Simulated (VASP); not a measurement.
# YTe (Fm-3m) in VASP: further runs, part 2 of 3

VASP 6.6.1. The steps go on from the part before.

### 4 Single point, PBEsol

This run uses another cell than the first one, of 28.09 Å³/atom.

File INCAR:

```
SYSTEM = YTe
ALGO     = Normal         ! electronic algorithm
EDIFF    = 1E-6           ! SCF threshold, eV
ENCUT    = 520            ! plane-wave cutoff, eV
GGA      = PS             ! functional
ISIF     = 2              ! what is computed and relaxed
ISMEAR   = -1             ! smearing method
LASPH    = .True.         ! aspherical terms in the spheres
LCHARG   = .True.         ! write CHGCAR
LELF     = .True.         ! ELF
LREAL    = .False.        ! projectors in reciprocal space
LVHAR    = .True.       
LWAVE    = .False.        ! write WAVECAR
NBANDS   = 16             ! bands
NELM     = 60             ! most SCF steps
PREC     = Accurate       ! precision mode
SIGMA    = 0.08           ! smearing width, eV
```

File KPOINTS:

```
k-points
0
Gamma
  12 12 12
  0 0 0
```

File POSCAR:

```
YTe
1.0
    0.0000000000      3.0400000000      3.0400000000
    3.0400000000      0.0000000000      3.0400000000
    3.0400000000      3.0400000000      0.0000000000
Y Te
1 1
Direct
    0.5000000000      0.5000000000      0.5000000000
    0.0000000000      0.0000000000      0.0000000000
```

Potentials or basis: VASP PAW PBE potentials, release 64 (Y_sv, Te).

Started as:

```bash
$ cat potpaw_PBE.64/Y_sv/POTCAR potpaw_PBE.64/Te/POTCAR > POTCAR
$ mpirun -np 1 vasp_std > vasp.out
```

OUTCAR:

```text
SYSTEM = YTe
   EDIFF = 1E-6
   ENCUT = 520
   GGA = PS
   ISIF = 2
   ISMEAR = -1
   LASPH = .True.
   LREAL = .False.
   NELM = 60
   PREC = Accurate

 ion  position               nearest neighbor table
   1  0.500  0.500  0.500-   2 3.04   2 3.04   2 3.04   2 3.04   2 3.04   2 3.04
   2  0.000  0.000  0.000-   1 3.04   1 3.04   1 3.04   1 3.04   1 3.04   1 3.04

  LATTYP: Found a face centered cubic cell.
 ALAT       =     6.0800000000

  Lattice vectors:

 A1 = (   0.0000000000,   3.0400000000,   3.0400000000)
 A2 = (   3.0400000000,   0.0000000000,   3.0400000000)
 A3 = (   3.0400000000,   3.0400000000,   0.0000000000)

Analysis of symmetry for initial positions (statically):
=====================================================================
 Subroutine PRICEL returns:
 Original cell was already a primitive cell.

 Routine SETGRP: Setting up the symmetry group for a
 face centered cubic supercell.

 Subroutine GETGRP returns: Found 48 space group operations
 (whereof 48 operations were pure point group operations)
 out of a pool of 48 trial point group operations.

The static configuration has the point symmetry O_h .

Analysis of symmetry for dynamics (positions and initial velocities):
=====================================================================
 Subroutine PRICEL returns:
 Original cell was already a primitive cell.

 Routine SETGRP: Setting up the symmetry group for a
 face centered cubic supercell.

 Subroutine GETGRP returns: Found 48 space group operations
 (whereof 48 operations were pure point group operations)
 out of a pool of 48 trial point group operations.

The dynamic configuration has the point symmetry O_h .

 Subroutine INISYM returns: Found 48 space group operations
 (whereof 48 operations are pure point group operations),
 and found     1 'primitive' translations

----------------------------------------------------------------------------------------

                                     Primitive cell

  volume of cell :      56.1889

  direct lattice vectors                    reciprocal lattice vectors
     0.000000000  3.040000000  3.040000000    -0.164473684  0.164473684  0.164473684
     3.040000000  0.000000000  3.040000000     0.164473684 -0.164473684  0.164473684
     3.040000000  3.040000000  0.000000000     0.164473684  0.164473684 -0.164473684

  length of vectors
     4.299209230  4.299209230  4.299209230     0.284876778  0.284876778  0.284876778

  position of ions in fractional coordinates (direct lattice)
     0.500000000  0.500000000  0.500000000
     0.000000000  0.000000000  0.000000000

  ion indices of the primitive-cell ions
   primitive index   ion index
                 1           1
                 2           2

----------------------------------------------------------------------------------------

 KPOINTS: k-points

Automatic generation of k-mesh.
 Grid dimensions read from file:
 generate k-points for:   12   12   12

 Generating k-lattice:

  Cartesian coordinates                     Fractional coordinates (reciprocal lattice)
    -0.013706140  0.013706140  0.013706140     0.083333333  0.000000000  0.000000000
     0.013706140 -0.013706140  0.013706140     0.000000000  0.083333333  0.000000000
     0.013706140  0.013706140 -0.013706140     0.000000000  0.000000000  0.083333333

  Length of vectors
     0.023739731  0.023739731  0.023739731

  Shift w.r.t. Gamma in fractional coordinates (k-lattice)
     0.000000000  0.000000000  0.000000000

 Subroutine IBZKPT returns following result:
 ===========================================

 Found     72 irreducible k-points:

 Following reciprocal coordinates:
            Coordinates               Weight
  0.000000  0.000000  0.000000      1.000000
  0.083333  0.000000  0.000000      8.000000
  0.166667  0.000000  0.000000      8.000000
  0.250000  0.000000  0.000000      8.000000
  0.333333  0.000000  0.000000      8.000000
  0.416667  0.000000  0.000000      8.000000
[... 16 lines left out ...]
  0.500000  0.166667  0.000000     24.000000
 -0.416667  0.166667  0.000000     24.000000
 [... further k-points ...]
   k-points           NKPTS =     72   k-points in BZ     NKDIM =     72   number of bands    NBANDS=     16
   number of dos      NEDOS =    301   number of ions     NIONS =      2
   total plane-waves  NPLWV =  32768
   dimension x,y,z NGX =    32 NGY =   32 NGZ =   32
   dimension x,y,z NGXF=    64 NGYF=   64 NGZF=   64
   ions per type =               1   1
   NGX,Y,Z   is equivalent  to a cutoff of  12.37, 12.37, 12.37 a.u.
   NGXF,Y,Z  is equivalent  to a cutoff of  24.75, 24.75, 24.75 a.u.
 SYSTEM =  YTe
   PREC   = accura    normal or accurate (medium, high low for compatibility)
   ISTART =      0    job   : 0-new  1-cont  2-samecut
   ICHARG =      2    charge: 1-file 2-atom 10-const
   ISPIN  =      1    spin polarized calculation?
   LNONCOLLINEAR =      F non collinear calculations
   LSORBIT =      F    spin-orbit coupling
   LASPH  =      T    aspherical Exc in radial PAW
   ENCUT  =  520.0 eV  38.22 Ry    6.18 a.u.   7.99  7.99  7.99*2*pi/ulx,y,z
   NELM   =     60;   NELMIN=  2; NELMDL= -5     # of ELM steps
   EDIFF  = 0.1E-05   stopping-criterion for ELM
   LREAL  =      F    real-space projection
   EDIFFG = 0.1E-04   stopping-criterion for IOM
   NSW    =      0    number of steps for IOM
   IBRION =     -1    ionic relax: 0-MD 1-quasi-New 2-CG
   NFREE  =      0    steps in history (QN), initial steepest desc. (CG)
   ISIF   =      2    stress and relaxation
   ISYM   =      2    0-nonsym 1-usesym 2-fastsym
   POTIM  = 0.5000    time-step for ionic-motion
   TEBEG  =    0.0;   TEEND  =   0.0 temperature during run
   PSTRESS=    0.0 pullay stress
   NELECT =      17.0000    total number of electrons
   NUPDOWN=      -1.0000    fix difference up-down
   EMIN   =  10.00;   EMAX   =-10.00  energy-range for DOS
   EFERMI =   0.00;   METHOD = LEGACY
   ISMEAR =    -1;   SIGMA  =   0.08  broadening in eV -4-tet -1-fermi 0-gaus
   EFERMI_NEDOS =   21; number of points for ismear=-14 and -15
   IALGO  =     38    algorithm
   IMIX   =      4    mixing-type and parameters
     AMIX     =   0.40;   BMIX     =  1.00
     AMIX_MAG =   1.60;   BMIX_MAG =  1.00
  volume/ion in A,a.u.               =      28.09       189.59
  Fermi-wavevector in a.u.,A,eV,Ry     =   1.099025  2.076856 16.433877  1.207856
  Thomas-Fermi vector in A             =   2.235412
   LORBIT       =      0    0 simple, 1 ext, 2 COOP (PROOUT), +10 PAW based schemes
   GGA     = PS    functional components
   LHFCALC =     F    Hartree Fock is set to
   AEXX    =    0.0000 exact exchange contribution
   IVDW    =     0    specifies the selected vdW correction
   LEPSILON=     F    determine dielectric tensor
   LRPA    =     F    only Hartree local field effects (RPA)
 non-spin polarized calculation
  energy-cutoff  :      520.00
  volume of cell :       56.19
 maximum number of plane-waves:      1540
   NGX = 15   NGY = 15   NGZ = 15

 number of electron      17.0000001 magnetization

 Free energy of the ion-electron system (eV)
  ---------------------------------------------------
  ext. energy  EPLUGINS =         0.00000000
  ---------------------------------------------------
  free energy    TOTEN  =       -13.10433070 eV

  energy without entropy =      -13.08307110  energy(sigma->0) =      -13.09370090

 E-fermi :   6.9441     XC(G=0): -10.0735

 val. band max:        6.8665723869   @ k =   0.5000   0.2500   0.0833
 cond. band min:       6.9637508955   @ k =   0.1667   0.0000   0.0000
 fundamental gap:      0.0971785086
 Fermi energy:         6.9441286005

 k-point     1 :       0.0000    0.0000    0.0000
  band No.  band energies     occupation
      1     -36.7135      2.00000
      2     -16.7335      2.00000
      3     -16.7335      2.00000
      4     -16.7335      2.00000
      5      -6.3444      2.00000
      6       4.7690      2.00000
[... 8 lines left out ...]
     15      12.1455      0.00000
     16      17.3684      0.00000
[... 419 lines left out ...]
 k-point    24 :      -0.4167    0.1667    0.0000
  band No.  band energies     occupation
      1     -36.7055      2.00000
      2     -16.8653      2.00000
      3     -16.7652      2.00000
      4     -16.7450      2.00000
      5      -5.2233      2.00000
      6       0.9007      2.00000
[... 8 lines left out ...]
     15      13.0878      0.00000
     16      13.4544      0.00000

 [... further k-points ...]

------------------------ aborting loop because EDIFF is reached ----------------------------------------

  FORCE on cell =-STRESS in cart. coord.  units (eV):
  Direction    XX          YY          ZZ          XY          YZ          ZX
  --------------------------------------------------------------------------------------
  -------------------------------------------------------------------------------------
  Total        0.0416354      0.0416354      0.0416354      0.0000000      0.0000000      0.0000000
  in kB        1.1871978      1.1871978      1.1871978      0.0000000      0.0000000      0.0000000
  external PRESSURE =       1.1871978 kB  Pullay stress =       0.0000000 kB

 VOLUME and BASIS-vectors are now :
 -----------------------------------------------------------------------------
  energy-cutoff  :      520.00
  volume of cell :       56.19
      direct lattice vectors                 reciprocal lattice vectors
     0.000000000  3.040000000  3.040000000    -0.164473684  0.164473684  0.164473684
     3.040000000  0.000000000  3.040000000     0.164473684 -0.164473684  0.164473684
     3.040000000  3.040000000  0.000000000     0.164473684  0.164473684 -0.164473684

 POSITION                                       TOTAL-FORCE (eV/Angst)
 -----------------------------------------------------------------------------------
      3.04000      3.04000      3.04000         0.000000     -0.000000     -0.000000
      0.00000      0.00000      0.00000        -0.000000      0.000000      0.000000
 -----------------------------------------------------------------------------------
    total drift:                                0.000000     -0.000000      0.000000

  FREE ENERGIE OF THE ION-ELECTRON SYSTEM (eV)
  ---------------------------------------------------
  free  energy   TOTEN  =       -13.1043306978 eV

  energy  without entropy=      -13.0830711041  energy(sigma->0) =      -13.09370090
```

It took 78 s on 1 thread of Intel Xeon 8259CL, shared host; peak memory 0.24 GiB.

What came out:

```yaml
Free_energy: -13.1043 eV
Pressure: 0.1 GPa
Band_gap_on_the_k_mesh: zero (an odd number of electrons rules out a gap without spin polarisation)
```

Caveat: the PAW data sets were made with another functional, which shifts forces and pressure a little; spin-orbit coupling is left out, which moves the levels of the heavy elements; an odd number of electrons without spin polarisation forces a metal; a magnetic or distorted state may lie lower.

### 5 Relaxation of cell and atoms, PBEsol

This run uses another cell than the first one, of 28.09 Å³/atom.

File INCAR:

```
ALGO = Normal ; EDIFF = 1E-6
EDIFFG = -0.002 ; ENCUT = 600
GGA = PS ; IBRION = 2
ISIF = 3 ; ISMEAR = -1
LASPH = T ; LCHARG = F
LREAL = F ; LWAVE = F
NELM = 80 ; NSW = 100
PREC = Accurate ; SIGMA = 0.08
```

File KPOINTS:

```
k-points
0
Gamma
  12 12 12
```

POSCAR is that of step 4.

Potentials or basis: VASP PAW PBE potentials, release 64 (Y_sv, Te).

Started as:

```bash
$ cat potpaw_PBE.64/Y_sv/POTCAR potpaw_PBE.64/Te/POTCAR > POTCAR
$ mpirun -np 1 vasp_std > vasp.out
```

OUTCAR:

```text
EDIFF = 1E-6
   EDIFFG = -0.002
   ENCUT = 600
   GGA = PS
   IBRION = 2
   ISIF = 3
   ISMEAR = -1
   LASPH = T
   LREAL = F
   NELM = 80
   NSW = 100
   PREC = Accurate

 ion  position               nearest neighbor table
   1  0.500  0.500  0.500-   2 3.04   2 3.04   2 3.04   2 3.04   2 3.04   2 3.04
   2  0.000  0.000  0.000-   1 3.04   1 3.04   1 3.04   1 3.04   1 3.04   1 3.04

  LATTYP: Found a face centered cubic cell.
 ALAT       =     6.0800000000

  Lattice vectors:

 A1 = (   0.0000000000,   3.0400000000,   3.0400000000)
 A2 = (   3.0400000000,   0.0000000000,   3.0400000000)
 A3 = (   3.0400000000,   3.0400000000,   0.0000000000)

Analysis of symmetry for initial positions (statically):
=====================================================================
 Subroutine PRICEL returns:
 Original cell was already a primitive cell.

 Routine SETGRP: Setting up the symmetry group for a
 face centered cubic supercell.

 Subroutine GETGRP returns: Found 48 space group operations
 (whereof 48 operations were pure point group operations)
 out of a pool of 48 trial point group operations.

The static configuration has the point symmetry O_h .

Analysis of symmetry for dynamics (positions and initial velocities):
=====================================================================
 Subroutine PRICEL returns:
 Original cell was already a primitive cell.

 Routine SETGRP: Setting up the symmetry group for a
 face centered cubic supercell.

 Subroutine GETGRP returns: Found 48 space group operations
 (whereof 48 operations were pure point group operations)
 out of a pool of 48 trial point group operations.

The dynamic configuration has the point symmetry O_h .

 Subroutine INISYM returns: Found 48 space group operations
 (whereof 48 operations are pure point group operations),
 and found     1 'primitive' translations

----------------------------------------------------------------------------------------

                                     Primitive cell

  volume of cell :      56.1889
[... 132 lines left out ...]
  ---------------------------------------------------
  ext. energy  EPLUGINS =         0.00000000
  ---------------------------------------------------
  free energy    TOTEN  =       -13.10452525 eV

  energy without entropy =      -13.08327615  energy(sigma->0) =      -13.09390070

------------------------ aborting loop because EDIFF is reached ----------------------------------------

  FORCE on cell =-STRESS in cart. coord.  units (eV):
  Direction    XX          YY          ZZ          XY          YZ          ZX
  --------------------------------------------------------------------------------------
  -------------------------------------------------------------------------------------
  Total        0.0280512      0.0280512      0.0280512      0.0000000      0.0000000     -0.0000000
  in kB        0.7998556      0.7998556      0.7998556      0.0000000      0.0000000     -0.0000000
  external PRESSURE =       0.7998556 kB  Pullay stress =       0.0000000 kB
[... 59 lines left out ...]
--------------------------------------- Ionic step        3  -------------------------------------------

 number of electron      17.0000000 magnetization

 Free energy of the ion-electron system (eV)
  ---------------------------------------------------
  ext. energy  EPLUGINS =         0.00000000
  ---------------------------------------------------
  free energy    TOTEN  =       -13.10453673 eV

  energy without entropy =      -13.08325368  energy(sigma->0) =      -13.09389521

 E-fermi :   6.9365     XC(G=0): -10.0692

 val. band max:        6.8590104638   @ k =   0.5000   0.2500   0.0833
 cond. band min:       6.9557898702   @ k =   0.1667   0.0000   0.0000
 fundamental gap:      0.0967794064
 Fermi energy:         6.9365330199

 k-point     1 :       0.0000    0.0000    0.0000
  band No.  band energies     occupation
      1     -36.7221      2.00000
      2     -16.7423      2.00000
      3     -16.7423      2.00000
      4     -16.7423      2.00000
      5      -6.3495      2.00000
      6       4.7594      2.00000
      7       4.7594      2.00000
      8       4.7594      2.00000
      9       6.6528      1.94400
     10       6.6528      1.94400
     11       6.6528      1.94400
     12       7.2770      0.02798
[... 331 lines left out ...]
 k-point    24 :      -0.4167    0.1667    0.0000
  band No.  band energies     occupation
      1     -36.7142      2.00000
      2     -16.8736      2.00000
      3     -16.7740      2.00000
      4     -16.7538      2.00000
      5      -5.2309      2.00000
      6       0.8958      2.00000
      7       2.5873      2.00000
      8       2.8299      2.00000
      9       8.0017      0.00000
     10       8.4265      0.00000
     11       8.5744      0.00000
     12       9.8997      0.00000

 [... further k-points ...]

------------------------ aborting loop because EDIFF is reached ----------------------------------------

  FORCE on cell =-STRESS in cart. coord.  units (eV):
  Direction    XX          YY          ZZ          XY          YZ          ZX
  --------------------------------------------------------------------------------------
  -------------------------------------------------------------------------------------
  Total        0.0016224      0.0016224      0.0016224     -0.0000000     -0.0000000      0.0000000
  in kB        0.0462184      0.0462184      0.0462184     -0.0000000     -0.0000000      0.0000000
  external PRESSURE =       0.0462184 kB  Pullay stress =       0.0000000 kB
[... 17 lines left out ...]
  FREE ENERGIE OF THE ION-ELECTRON SYSTEM (eV)
  ---------------------------------------------------
  free  energy   TOTEN  =       -13.1045367289 eV

  energy  without entropy=      -13.0832536822  energy(sigma->0) =      -13.09389521

 reached required accuracy - stopping structural energy minimisation
```

OSZICAR:

```text
N       E                     dE             d eps       ncg     rms          rms(c)
DAV:   1     0.624527684742E+02    0.62453E+02   -0.84337E+03  1736   0.137E+03
DAV:   2    -0.921837299388E+01   -0.71671E+02   -0.68592E+02  2168   0.255E+02
[... 21 lines left out ...]
DAV:   1    -0.131046383621E+02   -0.11449E-03   -0.21986E-03  2060   0.357E-01    0.773E-02
DAV:   2    -0.131045599366E+02    0.78426E-04   -0.22715E-04  2128   0.126E-01    0.429E-02
DAV:   3    -0.131045310718E+02    0.28865E-04   -0.13805E-04  2768   0.741E-02    0.349E-02
DAV:   4    -0.131045343218E+02   -0.32500E-05   -0.71716E-06  2092   0.225E-02    0.157E-02
DAV:   5    -0.131045363875E+02   -0.20657E-05   -0.49007E-06  2716   0.957E-03    0.316E-03
DAV:   6    -0.131045367289E+02   -0.34136E-06   -0.23468E-07  1116   0.339E-03
   3 F= -.13104537E+02 E0= -.13093895E+02  d E =-.114806E-04
```

CONTCAR:

```text
YTe
   1.00000000000000
     0.0000000000000000    3.0409655896043626    3.0409655896043626
     3.0409655896043626    0.0000000000000000    3.0409655896043626
     3.0409655896043626    3.0409655896043626   -0.0000000000000000
  Y               Te
     1     1
Direct
     0.5000000000000000    0.5000000000000000    0.5000000000000000
     0.0000000000000000    0.0000000000000000    0.0000000000000000

  0.00000000E+00  0.00000000E+00  0.00000000E+00
  0.00000000E+00  0.00000000E+00  0.00000000E+00
```

Wall time 3.5 min (1 thread of Intel Xeon 8259CL, shared host); peak memory 0.28 GiB.

Results:

```yaml
Free_energy: -13.1045 eV
Relaxed_volume: 28.12 Å³/atom
Relaxed_cell: a = 4.301 Å, b = 4.301 Å, c = 4.301 Å, α = 60.00°, β = 60.00°, γ = 60.00°
Space_group_after_relaxing_to_0.1_Å: Fm-3m (No. 225)
Energy_gained_by_relaxing: 0.0 meV/atom
Ionic_steps: 3
Pressure_after_relaxing: 0.0 GPa
Band_gap_on_the_k_mesh: zero (an odd number of electrons rules out a gap without spin polarisation)
```

Final structure:
```yaml
crystal:
  lattice:
    - [0.00000, 3.04097, 3.04097]
    - [3.04097, 0.00000, 3.04097]
    - [3.04097, 3.04097, 0.00000]
  atoms:
    - { symbol: Y, position: [0.50000, 0.50000, 0.50000] }
    - { symbol: Te, position: [0.00000, 0.00000, 0.00000] }
```

Levels at points of the mesh, in eV from the Fermi level:
| k point | band 7 | band 8 | band 9 | band 10 | band 11 | band 12 |
| --- | --- | --- | --- | --- | --- | --- |
| (0.00, 0.00, 0.00) | -2.18 | -2.18 | -0.28 | -0.28 | -0.28 | 0.34 |
| (0.50, 0.00, 0.00) | -4.17 | -4.17 | 1.56 | 1.79 | 1.79 | 1.94 |
| (0.50, 0.50, 0.00) | -3.33 | -3.33 | -1.96 | 1.27 | 1.48 | 2.58 |

Caveat: the highest band is partly filled, so the run has too few bands; the PAW data sets were made with another functional, which shifts forces and pressure a little; spin-orbit coupling is left out, which moves the levels of the heavy elements; an odd number of electrons without spin polarisation forces a metal; a magnetic or distorted state may lie lower.

(Continued in part 3 of 3.)

The gap in the log of VASP goes by the Fermi energy; the results here count the filled bands.